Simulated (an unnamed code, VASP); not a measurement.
**Cross-check of Ca9Al38O66 (glassy 32CaO-68Al2O3 (mol %)) between VASP and the unnamed code**

Aim: how closely do two programs agree when they are given the same cell, functional and k mesh? Of the first pair: The structure shown is the start of the unnamed-code relaxation below; VASP solves that cell, so the two are compared at the walk's first step.

Program: the unnamed code. Level of theory: plane waves, with VASP 6.6.1 beside it; revPBE. Results are calculated unless marked as measured.

### Step 1. Set-up

The cell holds 113 atoms: 9 Ca, 38 Al and 66 O. Cell: a = 10.776 Å, b = 10.776 Å, c = 10.776 Å, α = 90.0°, β = 90.0°, γ = 90.0°. As first built, before any earlier steps moved the atoms or strained the cell (in the runner's words): 113 atoms (9 Ca, 38 Al, 66 O) placed at random at 3.11 g/cm^3, melted at 4000 K for 10 ps at fixed volume with the Morse and Coulomb pair potential with partial charges (Pedone, Malavasi, Menziani, Cormack and Segre, J. Phys. Chem. B 110, 11780 (2006)). Quenched from 4000 K to 300 K at 50 K/ps and fixed volume, held 10 ps at zero pressure.

### Step 2. The unnamed code: relaxation, revPBE

The unnamed code runs on its default PAW (the set named soft_2) files.

The two programs are compared at the cell with which this relaxation starts, whose forces are those of its first step.

Input file input.yaml:

```yaml
crystal:
  lattice:
    - [10.776, 0.0, 0.0]
    - [0.0, 10.776, 0.0]
    - [0.0, 0.0, 10.776]
  atoms:
    - { symbol: Ca, position: [0.87381, 0.62733, 0.06624] }
    - { symbol: Ca, position: [0.71251, 0.93245, 0.25553] }
    - { symbol: Ca, position: [0.81831, 0.88256, 0.89183] }
    - { symbol: Ca, position: [0.02349, 0.90064, 0.13036] }
    - { symbol: Ca, position: [0.74577, 0.22155, 0.80953] }
    - { symbol: Ca, position: [0.61428, 0.40288, 0.10252] }
    - { symbol: Ca, position: [0.85254, 0.706, 0.4657] }
    - { symbol: Ca, position: [0.54492, 0.31148, 0.64263] }
    - { symbol: Ca, position: [0.5917, 0.52085, 0.37808] }
    - { symbol: Al, position: [0.88698, 0.15426, 0.07088] }
    - { symbol: Al, position: [0.40151, 0.08493, 0.50828] }
    - { symbol: Al, position: [0.69815, 0.03387, 0.53985] }
    - { symbol: Al, position: [0.94401, 0.12933, 0.61148] }
    - { symbol: Al, position: [0.0815, 0.32822, 0.16962] }
    - { symbol: Al, position: [0.37709, 0.68385, 0.23187] }
    - { symbol: Al, position: [0.1525, 0.74678, 0.87165] }
    - { symbol: Al, position: [0.40822, 0.3223, 0.41568] }
    - { symbol: Al, position: [0.45952, 0.62352, 0.9274] }
    - { symbol: Al, position: [0.05379, 0.8871, 0.6488] }
    - { symbol: Al, position: [0.43123, 0.60276, 0.61269] }
    - { symbol: Al, position: [0.90258, 0.15752, 0.35238] }
    - { symbol: Al, position: [0.53141, 0.81109, 0.45828] }
    - { symbol: Al, position: [0.98356, 0.36298, 0.92479] }
    - { symbol: Al, position: [0.12282, 0.00698, 0.43073] }
    - { symbol: Al, position: [0.11128, 0.54519, 0.61593] }
    - { symbol: Al, position: [0.08421, 0.59824, 0.26591] }
    - { symbol: Al, position: [0.53697, 0.90967, 0.87829] }
    - { symbol: Al, position: [0.37172, 0.19662, 0.16788] }
    - { symbol: Al, position: [0.33928, 0.96351, 0.26294] }
    - { symbol: Al, position: [0.3463, 0.07913, 0.77532] }
[... 77 atom lines left out ...]
    - { symbol: O, position: [0.5685, 0.76306, 0.29176] }
    - { symbol: O, position: [0.41714, 0.93591, 0.4083] }
    - { symbol: O, position: [0.23574, 0.56604, 0.20434] }
    - { symbol: O, position: [0.95378, 0.53731, 0.63464] }
    - { symbol: O, position: [0.31599, 0.38888, 0.77826] }
    - { symbol: O, position: [0.74688, 0.80149, 0.07815] }
kpoints:
  mp_grid: { grid: [1, 1, 1] }
hamiltonian:
  xc: revpbe
scf:
  occupations: { method: gaussian, width: 0.025 }
output:
  forces: true
relax:
  f_tol: 0.03
  max_steps: 200
  cell: {}
```

Command:

```sh
dft run input.yaml --threads 4 --pin off --max-ram 8192MiB --backend cpu --events-out ev --progress --plain --runs-dir out
```

Numbers of over 12 decimals in the logs are rounded to 6 here.

Log:

```text
Engine: dft, aarch64-unknown-linux-gnu
Pseudopotentials: kind: paw
Pseudopotential: Ca, paw, valence charge 10, recommended cutoff 420 eV (normal), Ca.paw
Pseudopotential: Al, paw, valence charge 3, recommended cutoff 420 eV (normal), Al.paw
Pseudopotential: O, paw, valence charge 6, recommended cutoff 420 eV (normal), O.paw
Functional definition: revPBE
  parameter kappa = 1.245
  parameter beta = 0.066725
  exchange = pbe_x(kappa = kappa, mu = beta*pi^2/3)
  correlation = pbe_c(beta = beta)
Crystal: 113 atoms, lattice volume = 1251.333 Å³
Basis set: ecut = 420 eV, 24405 PW (Γ), exchange–correlation on 150×150×150 points (8 copies of the dense FFT grid, shifted against one another)
Bands: 413, of which v1, the nominal top of the filled ones, is band 300 counted from 1 (299 counted from 0)
Symmetry: 1 space group operations
Space group: P1 (ITA 1), of the structure as read, at distance tolerance 1.1e-4 Å
k-points: 1
Non-local potential: Ca, projectors of the file, l = 0: 3, l = 1: 2, l = 2: 2
Non-local potential: Al, projectors of the file, l = 0: 2, l = 1: 2, l = 2: 1
Non-local potential: O, projectors of the file, l = 0: 2, l = 1: 2, l = 2: 1
PAW form: soft (Blöchl's): semilocal exchange-correlation on the pseudo side does not see the compensation charge
PAW frozen core: Ca, regenerated for the run's functional, and the local potential with it (the file was generated under x = pbe(κ = 0.804, μ = 0.219515), c = pbe(β = 0.066725))
PAW frozen core: Al, regenerated for the run's functional, and the local potential with it (the file was generated under x = pbe(κ = 0.804, μ = 0.219515), c = pbe(β = 0.066725))
PAW frozen core: O, regenerated for the run's functional, and the local potential with it (the file was generated under x = pbe(κ = 0.804, μ = 0.219515), c = pbe(β = 0.066725))
PAW one-centre angular grid: Ca, 110 points (default); XC on 64 Gauss nodes
PAW one-centre angular grid: Al, 110 points (default); XC on 64 Gauss nodes
PAW one-centre angular grid: O, 110 points (default); XC on 64 Gauss nodes
Initial density: superposition of atomic densities (neutral atoms: chi_scale 0, normalization atom), corrected by the library's trained network
Initial wavefunctions: pseudopotential atomic-orbital guess
Functional: x = revpbe(κ = 1.245, μ = 0.219515), c = pbe(β = 0.066725)
SCF iter   1: F=—  HF=-74566.615800 eV  |F-HF|=—  |Δ(HF+E_count)|=         —  Δρ=4.10e-3  dr2=2.77e-1  ethr=1.77e-3  ⟨swp⟩=7.0  Hψ=1988  notcnv=0  defer=70
preconditioner: auto → Resta (q_TF=auto, 2.414 Å⁻¹)  ε∞=3.6  [insulator: Δε(μ)=3.381 eV  Ē_g=15.577 eV  σ=0.025 eV  W_gap=1.00  n_scr=304 (ndim 8)  ℏωp=25.3 eV  f_vac=0.027  D(μ)=0.00/eV (n_scr^D=0)  ε∞_Penn≈3.6]
SCF iter   2: F=—  HF=-74566.563464 eV  |F-HF|=—  |Δ(HF+E_count)|=   5.23e-2  Δρ=2.05e-3  dr2=4.40e-2  ethr=4.62e-5  ⟨swp⟩=2.0  Hψ=684  notcnv=0  defer=109
SCF iter   3: F=—  HF=-74566.566019 eV  |F-HF|=—  |Δ(HF+E_count)|=   2.55e-3  Δρ=8.54e-4  dr2=1.34e-2  ethr=7.33e-6  ⟨swp⟩=2.0  Hψ=513  notcnv=0  defer=109
SCF iter   4: F=—  HF=-74566.567566 eV  |F-HF|=—  |Δ(HF+E_count)|=   1.55e-3  Δρ=3.11e-4  dr2=1.24e-3  ethr=2.24e-6  ⟨swp⟩=2.0  Hψ=514  notcnv=0  defer=109
SCF iter   5: F=—  HF=-74566.567971 eV  |F-HF|=—  |Δ(HF+E_count)|=   4.05e-4  Δρ=1.49e-4  dr2=2.94e-4  ethr=2.07e-7  ⟨swp⟩=2.0  Hψ=509  notcnv=0  defer=109
SCF iter   6: F=—  HF=-74566.568206 eV  |F-HF|=—  |Δ(HF+E_count)|=   2.35e-4  Δρ=5.14e-5  dr2=3.89e-5  ethr=4.91e-8  ⟨swp⟩=2.0  Hψ=514  notcnv=0  defer=109
SCF iter   7: F=—  HF=-74566.566288 eV  |F-HF|=—  |Δ(HF+E_count)|=   1.92e-3  Δρ=2.76e-5  dr2=9.93e-6  ethr=6.48e-9  ⟨swp⟩=2.0  Hψ=709  notcnv=0  defer=109
SCF iter   8: F=—  HF=-74566.566298 eV  |F-HF|=—  |Δ(HF+E_count)|=   9.66e-6  Δρ=8.89e-6  dr2=1.13e-6  ethr=1.66e-9  ⟨swp⟩=2.0  Hψ=561  notcnv=0  defer=109
SCF iter   9: F=—  HF=-74566.566300 eV  |F-HF|=—  |Δ(HF+E_count)|=   1.98e-6  Δρ=5.58e-6  dr2=3.23e-7  ethr=1.88e-10  ⟨swp⟩=2.0  Hψ=594  notcnv=0  defer=109
SCF iter  10: F=-74566.566300 eV  HF=-74566.566300 eV  |F-HF|=3.42e-8  |Δ(HF+E_count)|=   8.31e-8  Δρ=1.72e-6  dr2=3.45e-8  ethr=1.67e-11  ⟨swp⟩=4.0  Hψ=1219  notcnv=0
SCF 1 converged in 10 iterations: F = -74566.566300 eV  dr2 = 3.45e-8
  greatest PAW one-centre occupation: 0.995 electrons in one spin orbital (limit 2), on the Ca atom at site 4 (counted from 0), in its partial waves of l = 0
relax step   1: F+E_penalty+E_count = -74566.56629965 eV  Δ(F+E_penalty+E_count) = +0.000e0 eV  max|allowed force component| = 3.628e0 eV/Å  Δτ_max = 0.0000 Å  P = +11.377 GPa  Ω = 1251.333 Å³  (10 SCF iters, dr2 threshold 1.00e-7 eV, accepted)
Crystal: 113 atoms, lattice volume = 1286.643 Å³
Basis set: ecut = 420 eV, 25187 PW (Γ), exchange–correlation on 150×150×150 points (8 copies of the dense FFT grid, shifted against one another)
[...]
- { symbol: Ca, position: [0.832313, 0.717014, 0.493297] }
    - { symbol: Ca, position: [0.548965, 0.315731, 0.617472] }
    - { symbol: Ca, position: [0.578677, 0.537056, 0.398251] }
    - { symbol: Al, position: [0.888318, 0.134156, 0.052059] }
    - { symbol: Al, position: [0.427005, 0.075824, 0.527406] }
    - { symbol: Al, position: [0.712989, 0.052472, 0.526951] }
    - { symbol: Al, position: [0.957893, 0.143974, 0.575729] }
    - { symbol: Al, position: [0.075647, 0.315628, 0.177640] }
    - { symbol: Al, position: [0.376708, 0.675572, 0.232995] }
    - { symbol: Al, position: [0.152580, 0.765640, 0.891465] }
    - { symbol: Al, position: [0.395542, 0.289637, 0.380520] }
    - { symbol: Al, position: [0.446123, 0.623284, 0.923433] }
    - { symbol: Al, position: [0.047710, 0.887252, 0.666725] }
    - { symbol: Al, position: [0.411413, 0.623879, 0.624524] }
    - { symbol: Al, position: [0.901687, 0.151468, 0.321486] }
    - { symbol: Al, position: [0.557795, 0.816563, 0.470084] }
    - { symbol: Al, position: [0.962590, 0.364516, 0.938284] }
    - { symbol: Al, position: [0.117839, 0.015982, 0.442651] }
    - { symbol: Al, position: [0.105307, 0.535040, 0.605324] }
    - { symbol: Al, position: [0.099198, 0.585933, 0.279161] }
    - { symbol: Al, position: [0.529804, 0.894053, 0.899032] }
    - { symbol: Al, position: [0.375315, 0.198678, 0.153426] }
    - { symbol: Al, position: [0.346701, 0.982603, 0.280258] }
    - { symbol: Al, position: [0.340816, 0.077418, 0.787102] }
    - { symbol: Al, position: [0.701153, 0.491238, 0.831551] }
    - { symbol: Al, position: [0.633402, 0.707371, 0.718888] }
    - { symbol: Al, position: [0.657491, 0.680598, 0.183457] }
[...]
- { symbol: Al, position: [0.337596, 0.893846, 0.045984] }
    - { symbol: Al, position: [0.602625, 0.127188, 0.040956] }
    - { symbol: Al, position: [0.841810, 0.445844, 0.283806] }
    - { symbol: Al, position: [0.851355, 0.431859, 0.562816] }
    - { symbol: Al, position: [0.656245, 0.223921, 0.307773] }
    - { symbol: Al, position: [0.117683, 0.299218, 0.459778] }
    - { symbol: Al, position: [0.283655, 0.858795, 0.619974] }
    - { symbol: Al, position: [0.324771, 0.436426, 0.133882] }
    - { symbol: O, position: [0.159139, 0.377911, 0.601158] }
    - { symbol: O, position: [0.799983, 0.293560, 0.264662] }
    - { symbol: O, position: [1.002487, 0.460794, 0.228453] }
    - { symbol: O, position: [0.635630, 0.847986, 0.788612] }
    - { symbol: O, position: [0.954727, 0.044456, 0.437895] }
    - { symbol: O, position: [0.419992, 0.779783, 0.574979] }
    - { symbol: O, position: [0.749349, 0.540124, 0.195054] }
    - { symbol: O, position: [1.013974, 0.709219, 0.230947] }
    - { symbol: O, position: [0.796500, 0.494688, 0.427515] }
    - { symbol: O, position: [0.354640, 0.036491, 0.124673] }
    - { symbol: O, position: [0.250141, 0.614224, 0.600230] }
    - { symbol: O, position: [0.363592, 0.150875, 0.310640] }
    - { symbol: O, position: [0.346328, 0.00248982, 0.646230] }
    - { symbol: O, position: [0.947063, 0.302377, 0.520375] }
    - { symbol: O, position: [0.255647, 0.378441, 0.388818] }
    - { symbol: O, position: [0.417869, 0.214635, 0.766179] }
    - { symbol: O, position: [0.440159, 0.486337, 0.544820] }
    - { symbol: O, position: [0.984343, 0.734948, 0.897251] }
    - { symbol: O, position: [0.397353, 0.464562, 0.992389] }
    - { symbol: O, position: [0.740556, 0.407490, 0.676753] }
    - { symbol: O, position: [0.265321, 0.642455, 0.898943] }
    - { symbol: O, position: [0.388182, 0.976361, 0.891402] }
    - { symbol: O, position: [0.587088, 0.365558, 0.841427] }
    - { symbol: O, position: [0.362796, 0.230303, 0.540770] }
[...]
- { symbol: O, position: [0.120521, 0.563185, 0.431557] }
    - { symbol: O, position: [0.487723, 0.633672, 0.759528] }
    - { symbol: O, position: [0.622884, 0.751284, 0.326827] }
    - { symbol: O, position: [0.446241, 0.953691, 0.412821] }
    - { symbol: O, position: [0.248606, 0.570894, 0.193603] }
    - { symbol: O, position: [0.938861, 0.559105, 0.601813] }
    - { symbol: O, position: [0.290821, 0.395707, 0.802522] }
    - { symbol: O, position: [0.758666, 0.779037, 0.108223] }
```

The job ended after 8.8 min (4 threads of Arm Neoverse V1, shared host; peak memory 1.8 GiB).

Reading the cycles: dr2 is the Hartree energy of the density residual (eV), the measure of convergence; HF is the Harris–Foulkes estimate of the energy, which meets the free energy F at convergence.

### Step 3. VASP: single point, revPBE, start cell, pair 1

The same cell, functional, mesh and smearing now go to VASP, with its own data sets.

Lines of VASP's logs that name or quote its potential files are left out.

Input file INCAR:

```
SYSTEM = Ca9Al38O66
PREC = Accurate
ENCUT = 520
EDIFF = 1E-06
NELM = 120
ISMEAR = 0
SIGMA = 0.025
LREAL = Auto
ALGO = Normal
GGA = RE
NBANDS = 384
LORBIT = 11
LWAVE = .FALSE.
LCHARG = .FALSE.
ISIF = 2
LASPH = .TRUE.
GGA_COMPAT = .FALSE.
EFERMI = MIDGAP
NCORE = 4
```

Input file POSCAR:

```
Ca9Al38O66
1.0
   10.7760000000      0.0000000000      0.0000000000
    0.0000000000     10.7760000000      0.0000000000
    0.0000000000      0.0000000000     10.7760000000
Ca Al O
9 38 66
Direct
    0.8738121752      0.6273292502      0.0662397921
    0.7125092799      0.9324517446      0.2555308092
    0.8183092056      0.8825631032      0.8918337045
    0.0234873794      0.9006403118      0.1303637713
    0.7457683742      0.2215478842      0.8095304380
    0.6142817372      0.4028767632      0.1025241277
    0.8525426875      0.7060040831      0.4657015590
    0.5449239050      0.3114792131      0.6426317743
    0.5917037862      0.5208518931      0.3780809206
    0.8869803267      0.1542594655      0.0708797327
    0.4015126206      0.0849294729      0.5082776540
    0.6981533036      0.0338715664      0.5398478099
    0.9440144766      0.1293337045      0.6114792131
    0.0814959169      0.3282201188      0.1696176689
    0.3770879733      0.6838530067      0.2318671121
    0.1524962880      0.7467798812      0.8716499629
    0.4082219748      0.3222995546      0.4156829993
    0.4595211581      0.6235244989      0.9274034892
    0.0537861915      0.8871009651      0.6488028953
    0.4312268003      0.6027561247      0.6126855976
    0.9025798070      0.1575167038      0.3523756496
    0.5314123979      0.8110894581      0.4582776540
    0.9835560505      0.3629825538      0.9247865627
    0.1228192279      0.0069784707      0.4307256867
    0.1112843356      0.5451930215      0.6159335561
    0.0842056422      0.5982368226      0.2659057164
    0.5369710468      0.9096696362      0.8782943578
    0.3717242019      0.1966221232      0.1678823311
    0.3392817372      0.9635115071      0.2629361544
    0.3462973274      0.0791295471      0.7753155160
[... 77 atom lines left out ...]
    0.5685040831      0.7630567929      0.2917594655
    0.4171399406      0.9359131403      0.4082962138
    0.2357368226      0.5660356347      0.2043429844
    0.9537769117      0.5373144024      0.6346417966
    0.3159892353      0.3888827023      0.7782572383
    0.7468819599      0.8014940609      0.0781458797
```

Input file KPOINTS:

```
Automatic mesh
0
Gamma
1 1 1
0 0 0
```

The projector-augmented-wave data sets are Ca_sv, Al and O (PBE family, release 64).

Command:

```sh
mpirun -np 16 vasp_gam
```

Log:

```text
[banner, memory and clock lines left out]
running   16 mpi-ranks, on    1 nodes
[...]
|                                                                             |
|               ----> ADVICE to this user running VASP <----                  |
|                                                                             |
|     You enforced a specific xc type in the INCAR file but a different       |
|     [... a line on the potential file left out ...]
|     I HOPE YOU KNOW WHAT YOU ARE DOING!                                     |
|                                                                             |

 LDA part: xc-table for (Slater+PW92), standard interpolation
 POSCAR, INCAR and KPOINTS ok, starting setup
[...]
entering main loop
       N       E                     dE             d eps       ncg     rms          rms(c)
DAV:   1     0.647904543428E+04    0.64790E+04   -0.35127E+05   768   0.159E+03
DAV:   2    -0.211990764670E+03   -0.66910E+04   -0.64107E+04   936   0.421E+02
DAV:   3    -0.859889491117E+03   -0.64790E+03   -0.64262E+03   920   0.143E+02
DAV:   4    -0.884474493745E+03   -0.24585E+02   -0.24474E+02   992   0.254E+01
[...]
DAV:  17    -0.768966644939E+03   -0.28674E-05   -0.24279E-04   944   0.313E-02    0.174E-02
DAV:  18    -0.768966643581E+03    0.13578E-05   -0.38097E-05   864   0.114E-02    0.774E-03
DAV:  19    -0.768966644349E+03   -0.76766E-06   -0.68444E-06   936   0.460E-03
   1 F= -.76896664E+03 E0= -.76896664E+03  d E =0.000000E+00
```

OUTCAR, selected parts (step 3):

```text
  FREE ENERGIE OF THE ION-ELECTRON SYSTEM (eV)
  ---------------------------------------------------
  free  energy   TOTEN  =      -768.9666443489 eV

  energy  without entropy=     -768.9666443489  energy(sigma->0) =     -768.96664435
```

The run ends at a pressure of 11.23 GPa, with forces up to 3.9 eV/Å.

### Step 4. Side by side

Known differences besides the potentials themselves: the cutoff is 420 eV in the unnamed code and 520 eV in VASP (PREC = Accurate, projectors in real space); the unnamed code makes its cores anew for this functional, VASP keeps those of its PBE data sets. Total energies have different zeros and are not compared.

Forces on 9 of the 113 atoms, those with the largest forces and the largest differences (eV/Å; atoms numbered as in POSCAR):

| atom | unnamed code x, y, z | VASP x, y, z |
| --- | --- | --- |
| Al37 | 1.044, 2.867, -0.233 | 1.053, 2.904, -0.219 |
| O51 | 1.685, 2.852, 0.588 | 1.662, 2.867, 0.603 |
| O56 | -0.553, 1.445, 2.730 | -0.535, 1.407, 2.772 |
| O62 | -0.345, -3.628, -1.299 | -0.356, -3.655, -1.290 |
| O88 | 0.415, -2.391, 1.885 | 0.429, -2.414, 1.912 |
| O89 | 2.044, 2.119, -1.155 | 2.048, 2.140, -1.148 |
| O103 | -3.330, -0.544, -0.019 | -3.335, -0.542, -0.002 |
| O104 | -1.019, 0.438, 0.158 | -1.031, 0.417, 0.217 |
| O105 | -0.493, -0.296, 0.353 | -0.490, -0.328, 0.300 |

The forces differ by 16 meV/Å r.m.s., which is 1.7 % of the r.m.s. force of 0.990 eV/Å (both taken over all components).

### Step 5. The unnamed code: relaxation, revPBE

This run makes the geometry at which the two programs are then compared. The cell compared in this pair holds 1382.47 Å³, against 1251.33 Å³ for the pair before.

The structure compared here is the end of the unnamed-code relaxation.

This is the run of step 2 again, met here at its other cell.

[end of part 1 of 2]

[Lines on the potential files, build, host, timing and source positions are cut from VASP's logs without a mark.]

[Logs are printed without paths, hosts, clocks, repeated set-up lines and the standing remarks that a program may print on its own settings, such as how far it seeks lower states.]

[Hosts, paths, dates, database ids (printed as entryN), source tags and the programs' standing remarks are cut or masked in the printed files.]

[VASP runs that did not converge can be left out without a line of their own.]
